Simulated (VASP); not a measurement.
# SrAlGe (P-6m2) in VASP: a series of runs, part 2 of 2

VASP 6.6.1.

### Step 5. Single point, PBEsol

This run uses another cell than the first one, of 26.49 Å³/atom.

Contents of INCAR:

```
PREC = Accurate
ENCUT = 520
EDIFF = 1E-6
ISMEAR = -1
SIGMA = 0.15
LREAL = F
LASPH = T
NELM = 100
ALGO = Normal
ISIF = 2
LWAVE = F
LCHARG = F
GGA = PS
NBANDS = 20
```

Contents of KPOINTS:

```
Automatic mesh
0
Gamma
  8 8 6
```

Contents of POSCAR:

```
SrAlGe
1.0
    4.3530586285      0.0000000000      0.0000000000
   -2.1765298209      3.7698597599      0.0000000000
    0.0000000000      0.0000000000      4.8419110804
Sr Al Ge
1 1 1
Direct
    0.0000000000      0.0000000000      0.0000000000
    0.6666666667      0.3333333333      0.5000000000
    0.3333333333      0.6666666667      0.5000000000
```

Run with:

```console
$ cat potpaw_PBE.64/Sr_sv/POTCAR potpaw_PBE.64/Al/POTCAR potpaw_PBE.64/Ge_d/POTCAR > POTCAR
$ mpirun -np 1 vasp_std > vasp.out
```

It took 95 s on 1 thread of AMD EPYC 7R13, shared host; peak memory 0.2 GiB.

The run converged. Its results:

- Free energy: -12.3439 eV
- Pressure: -2.7 GPa
- Band gap on the k mesh: zero (an odd number of electrons rules out a gap without spin polarisation)

Levels at points of the mesh, in eV from the Fermi level:
```csv
k point,band 10,band 11,band 12,band 13,band 14,band 15,band 16,band 17,band 18,band 19
"(0.00, 0.00, 0.00)",-10.17,-1.75,-1.33,-1.33,-0.80,0.38,2.55,2.55,4.00,4.00
"(0.50, 0.00, 0.00)",-8.73,-6.01,-2.18,-1.41,-0.63,1.43,2.38,3.03,3.22,5.00
"(0.00, 0.00, 0.50)",-9.72,-4.14,-1.00,-1.00,0.38,1.39,1.39,2.51,2.51,3.03
"(0.50, 0.00, 0.50)",-8.75,-5.59,-2.49,-1.91,-1.21,0.65,3.50,4.87,5.03,5.30
```

Caveat: the PAW data sets were made with another functional, which shifts forces and pressure a little.

### Step 6. Single point, PBEsol

This run uses another cell than the first one, of 27.00 Å³/atom.

Contents of INCAR:

```
PREC     = Accurate       # precision mode
ENCUT    = 520            # plane-wave cutoff, eV
EDIFF    = 1E-6           # SCF threshold, eV
ISMEAR   = -1             # smearing method
SIGMA    = 0.15           # smearing width, eV
LREAL    = F              # projectors in reciprocal space
LASPH    = T              # aspherical terms in the spheres
NELM     = 60             # most SCF steps
ALGO     = Normal         # electronic algorithm
ISIF     = 2              # what is computed and relaxed
LWAVE    = F              # write WAVECAR
LCHARG   = T              # write CHGCAR
GGA      = PS             # functional
LELF     = T              # ELF
LVHAR    = T            
NBANDS   = 20             # bands
```

KPOINTS is that of step 5.

Contents of POSCAR:

```
SrAlGe
1.0
    4.3807858642      0.0000000000      0.0000000000
   -2.1903934419      3.7938722529      0.0000000000
    0.0000000000      0.0000000000      4.8727521098
Sr Al Ge
1 1 1
Direct
    0.0000000000      0.0000000000      0.0000000000
    0.6666666667      0.3333333333      0.5000000000
    0.3333333333      0.6666666667      0.5000000000
```

Potentials or basis: VASP PAW PBE potentials, release 64 (Sr_sv, Al, Ge_d).

Run with:

```console
$ cat potpaw_PBE.64/Sr_sv/POTCAR potpaw_PBE.64/Al/POTCAR potpaw_PBE.64/Ge_d/POTCAR > POTCAR
$ mpirun -np 1 vasp_std > vasp.out
```

OUTCAR:

```text
PREC = Accurate
   ENCUT = 520
   EDIFF = 1E-6
   ISMEAR = -1
   LREAL = F
   LASPH = T
   NELM = 60
   ISIF = 2
   GGA = PS

 ion  position               nearest neighbor table
   1  0.000  0.000  0.000-   2 3.51   2 3.51   3 3.51   3 3.51   2 3.51   3 3.51   2 3.51   3 3.51
                             2 3.51   2 3.51   3 3.51   3 3.51
   2  0.667  0.333  0.500-   3 2.53   3 2.53   3 2.53   1 3.51   1 3.51   1 3.51   1 3.51   1 3.51
                             1 3.51
   3  0.333  0.667  0.500-   2 2.53   2 2.53   2 2.53   1 3.51   1 3.51   1 3.51   1 3.51   1 3.51
                             1 3.51

  LATTYP: Found a hexagonal cell.
 ALAT       =     4.3807858642
 C/A-ratio  =     1.1123009115

  Lattice vectors:

 A1 = (   4.3807858642,   0.0000000000,   0.0000000000)
 A2 = (  -2.1903934419,   3.7938722529,   0.0000000000)
 A3 = (   0.0000000000,   0.0000000000,   4.8727521098)

Analysis of symmetry for initial positions (statically):
=====================================================================
 Subroutine PRICEL returns:
 Original cell was already a primitive cell.

 Routine SETGRP: Setting up the symmetry group for a
 hexagonal supercell.

 Subroutine GETGRP returns: Found 12 space group operations
 (whereof 12 operations were pure point group operations)
 out of a pool of 24 trial point group operations.

The static configuration has the point symmetry D_3h.

Analysis of symmetry for dynamics (positions and initial velocities):
=====================================================================
 Subroutine PRICEL returns:
 Original cell was already a primitive cell.

 Routine SETGRP: Setting up the symmetry group for a
 hexagonal supercell.

 Subroutine GETGRP returns: Found 12 space group operations
 (whereof 12 operations were pure point group operations)
 out of a pool of 24 trial point group operations.

The dynamic configuration has the point symmetry D_3h.

 Subroutine INISYM returns: Found 12 space group operations
 (whereof 12 operations are pure point group operations),
 and found     1 'primitive' translations

----------------------------------------------------------------------------------------

                                     Primitive cell

  volume of cell :      80.9858

  direct lattice vectors                    reciprocal lattice vectors
     4.380785864  0.000000000  0.000000000     0.228269546  0.131791500  0.000000000
    -2.190393442  3.793872253  0.000000000     0.000000000  0.263582939  0.000000000
     0.000000000  0.000000000  4.872752110     0.000000000  0.000000000  0.205222835

  length of vectors
     4.380785864  4.380786471  4.872752110     0.263582976  0.263582939  0.205222835

  position of ions in fractional coordinates (direct lattice)
     0.000000000  0.000000000  0.000000000
     0.666666667  0.333333333  0.500000000
     0.333333333  0.666666667  0.500000000

  ion indices of the primitive-cell ions
   primitive index   ion index
                 1           1
                 2           2
                 3           3

----------------------------------------------------------------------------------------

 KPOINTS: Automatic mesh

Automatic generation of k-mesh.
 Grid dimensions read from file:
 generate k-points for:    8    8    6

 Generating k-lattice:

  Cartesian coordinates                     Fractional coordinates (reciprocal lattice)
     0.028533693  0.016473938  0.000000000     0.125000000  0.000000000  0.000000000
     0.000000000  0.032947867  0.000000000     0.000000000  0.125000000  0.000000000
     0.000000000  0.000000000  0.034203806     0.000000000  0.000000000  0.166666667

  Length of vectors
     0.032947872  0.032947867  0.034203806

  Shift w.r.t. Gamma in fractional coordinates (k-lattice)
     0.000000000  0.000000000  0.000000000

 Subroutine IBZKPT returns following result:
 ===========================================

 Found     40 irreducible k-points:

 Following reciprocal coordinates:
            Coordinates               Weight
  0.000000  0.000000  0.000000      1.000000
  0.125000 -0.000000  0.000000      6.000000
  0.250000 -0.000000  0.000000      6.000000
  0.375000  0.000000  0.000000      6.000000
  0.500000 -0.000000  0.000000      3.000000
  0.125000  0.125000  0.000000      6.000000
[... 16 lines left out ...]
  0.250000 -0.000000  0.333333     12.000000
  0.375000  0.000000  0.333333     12.000000
 [... further k-points ...]
   k-points           NKPTS =     40   k-points in BZ     NKDIM =     40   number of bands    NBANDS=     20
   number of dos      NEDOS =    301   number of ions     NIONS =      3
   total plane-waves  NPLWV =  46656
   dimension x,y,z NGX =    36 NGY =   36 NGZ =   36
   dimension x,y,z NGXF=    72 NGYF=   72 NGZF=   72
   ions per type =               1   1   1
   NGX,Y,Z   is equivalent  to a cutoff of  13.66, 13.66, 12.28 a.u.
   NGXF,Y,Z  is equivalent  to a cutoff of  27.32, 27.32, 24.56 a.u.
 SYSTEM =  unknown system
   PREC   = accura    normal or accurate (medium, high low for compatibility)
   ISTART =      0    job   : 0-new  1-cont  2-samecut
   ICHARG =      2    charge: 1-file 2-atom 10-const
   ISPIN  =      1    spin polarized calculation?
   LNONCOLLINEAR =      F non collinear calculations
   LSORBIT =      F    spin-orbit coupling
   LASPH  =      T    aspherical Exc in radial PAW
   ENCUT  =  520.0 eV  38.22 Ry    6.18 a.u.   8.15  8.15  9.06*2*pi/ulx,y,z
   NELM   =     60;   NELMIN=  2; NELMDL= -5     # of ELM steps
   EDIFF  = 0.1E-05   stopping-criterion for ELM
   LREAL  =      F    real-space projection
   EDIFFG = 0.1E-04   stopping-criterion for IOM
   NSW    =      0    number of steps for IOM
   IBRION =     -1    ionic relax: 0-MD 1-quasi-New 2-CG
   NFREE  =      0    steps in history (QN), initial steepest desc. (CG)
   ISIF   =      2    stress and relaxation
   ISYM   =      2    0-nonsym 1-usesym 2-fastsym
   POTIM  = 0.5000    time-step for ionic-motion
   TEBEG  =    0.0;   TEEND  =   0.0 temperature during run
   PSTRESS=    0.0 pullay stress
   NELECT =      27.0000    total number of electrons
   NUPDOWN=      -1.0000    fix difference up-down
   EMIN   =  10.00;   EMAX   =-10.00  energy-range for DOS
   EFERMI =   0.00;   METHOD = LEGACY
   ISMEAR =    -1;   SIGMA  =   0.15  broadening in eV -4-tet -1-fermi 0-gaus
   EFERMI_NEDOS =   21; number of points for ismear=-14 and -15
   IALGO  =     38    algorithm
   IMIX   =      4    mixing-type and parameters
     AMIX     =   0.40;   BMIX     =  1.00
     AMIX_MAG =   1.60;   BMIX_MAG =  1.00
  volume/ion in A,a.u.               =      27.00       182.17
  Fermi-wavevector in a.u.,A,eV,Ry     =   1.135167  2.145154 17.532522  1.288604
  Thomas-Fermi vector in A             =   2.271872
   LORBIT       =      0    0 simple, 1 ext, 2 COOP (PROOUT), +10 PAW based schemes
   GGA     = PS    functional components
   LHFCALC =     F    Hartree Fock is set to
   AEXX    =    0.0000 exact exchange contribution
   IVDW    =     0    specifies the selected vdW correction
   LEPSILON=     F    determine dielectric tensor
   LRPA    =     F    only Hartree local field effects (RPA)
 non-spin polarized calculation
  energy-cutoff  :      520.00
  volume of cell :       80.99
 maximum number of plane-waves:      2194
 NGX is ok and might be reduce to    36
   NGX = 17   NGY = 17   NGZ = 19

 number of electron      26.9999977 magnetization

 Free energy of the ion-electron system (eV)
  ---------------------------------------------------
  ext. energy  EPLUGINS =         0.00000000
  ---------------------------------------------------
  free energy    TOTEN  =       -12.31476658 eV

  energy without entropy =      -12.21937496  energy(sigma->0) =      -12.26707077

 E-fermi :   4.0321     XC(G=0):  -9.2858

 val. band max:        4.0073175497   @ k =   0.3750   0.1250   0.1667
 cond. band min:       4.0957010366   @ k =   0.2500   0.1250   0.3333
 fundamental gap:      0.0883834869
 Fermi energy:         4.0320975216

 k-point     1 :       0.0000    0.0000    0.0000
  band No.  band energies     occupation
      1     -31.5761      2.00000
      2     -20.2849      2.00000
      3     -20.2849      2.00000
      4     -20.2591      2.00000
      5     -20.2530      2.00000
      6     -20.2530      2.00000
[... 12 lines left out ...]
     19       7.9891      0.00000
[... 513 lines left out ...]
      4     -20.2571      2.00000
      5     -20.2540      2.00000
      6     -20.2535      2.00000
[... 12 lines left out ...]
     19       9.0579      0.00000
     20       9.7639      0.00000

 [... further k-points ...]

------------------------ aborting loop because EDIFF is reached ----------------------------------------

  FORCE on cell =-STRESS in cart. coord.  units (eV):
  Direction    XX          YY          ZZ          XY          YZ          ZX
  --------------------------------------------------------------------------------------
  -------------------------------------------------------------------------------------
  Total       -1.7727195     -1.7727199     -1.5657976      0.0000002      0.0000000     -0.0000000
  in kB      -35.0704672    -35.0704747    -30.9768439      0.0000047      0.0000000     -0.0000000
  external PRESSURE =     -33.7059286 kB  Pullay stress =       0.0000000 kB

 VOLUME and BASIS-vectors are now :
 -----------------------------------------------------------------------------
  energy-cutoff  :      520.00
  volume of cell :       80.99
      direct lattice vectors                 reciprocal lattice vectors
     4.380785864  0.000000000  0.000000000     0.228269546  0.131791500  0.000000000
    -2.190393442  3.793872253  0.000000000     0.000000000  0.263582939  0.000000000
     0.000000000  0.000000000  4.872752110     0.000000000  0.000000000  0.205222835

 POSITION                                       TOTAL-FORCE (eV/Angst)
 -----------------------------------------------------------------------------------
      0.00000      0.00000      0.00000         0.000000      0.000000      0.000000
      2.19039      1.26462      2.43638         0.000000      0.000000      0.000000
     -0.00000      2.52925      2.43638        -0.000000     -0.000000      0.000000
 -----------------------------------------------------------------------------------
    total drift:                                0.000005      0.000004     -0.000000

  FREE ENERGIE OF THE ION-ELECTRON SYSTEM (eV)
  ---------------------------------------------------
  free  energy   TOTEN  =       -12.3147665760 eV

  energy  without entropy=      -12.2193749581  energy(sigma->0) =      -12.26707077
```

Run time: 2.1 min. Hardware: 1 thread of AMD EPYC 7R13, shared host; peak memory 0.22 GiB.

What came out:

- Free energy: -12.3148 eV
- Pressure: -3.4 GPa
- Band gap on the k mesh: zero (an odd number of electrons rules out a gap without spin polarisation)

Caveat: the cell stands under tension; the PAW data sets were made with another functional, which shifts forces and pressure a little.

### Step 7. Overview

```csv
cell,gap on the mesh (eV),pressure (GPa)
"a = 4.268, b = 4.268, c = 4.747 Å, angles 90.0, 90.0, 120.0°, 3 atoms",none,0.0
"a = 4.297, b = 4.297, c = 4.779 Å, angles 90.0, 90.0, 120.0°, 3 atoms",none,-1.0
"a = 4.325, b = 4.325, c = 4.811 Å, angles 90.0, 90.0, 120.0°, 3 atoms",none,-1.9
"a = 4.353, b = 4.353, c = 4.842 Å, angles 90.0, 90.0, 120.0°, 3 atoms",none,-2.7
"a = 4.381, b = 4.381, c = 4.873 Å, angles 90.0, 90.0, 120.0°, 3 atoms",none,-3.4
```

Alike in all rows: task single point; level PBEsol; potentials or basis VASP PAW PBE potentials, release 64 (Sr_sv, Al, Ge_d); no spin polarisation; k mesh 8 × 8 × 6; cutoff (eV) 520; smearing fermi-dirac 0.15 eV.

Caveats: the PAW data sets were made with another functional, which shifts forces and pressure a little; the cell stands under tension (at least some runs).

Absolute energies hang on the potentials; compare differences alone.

The gap in the log of VASP goes by the Fermi energy; the results here count the filled bands.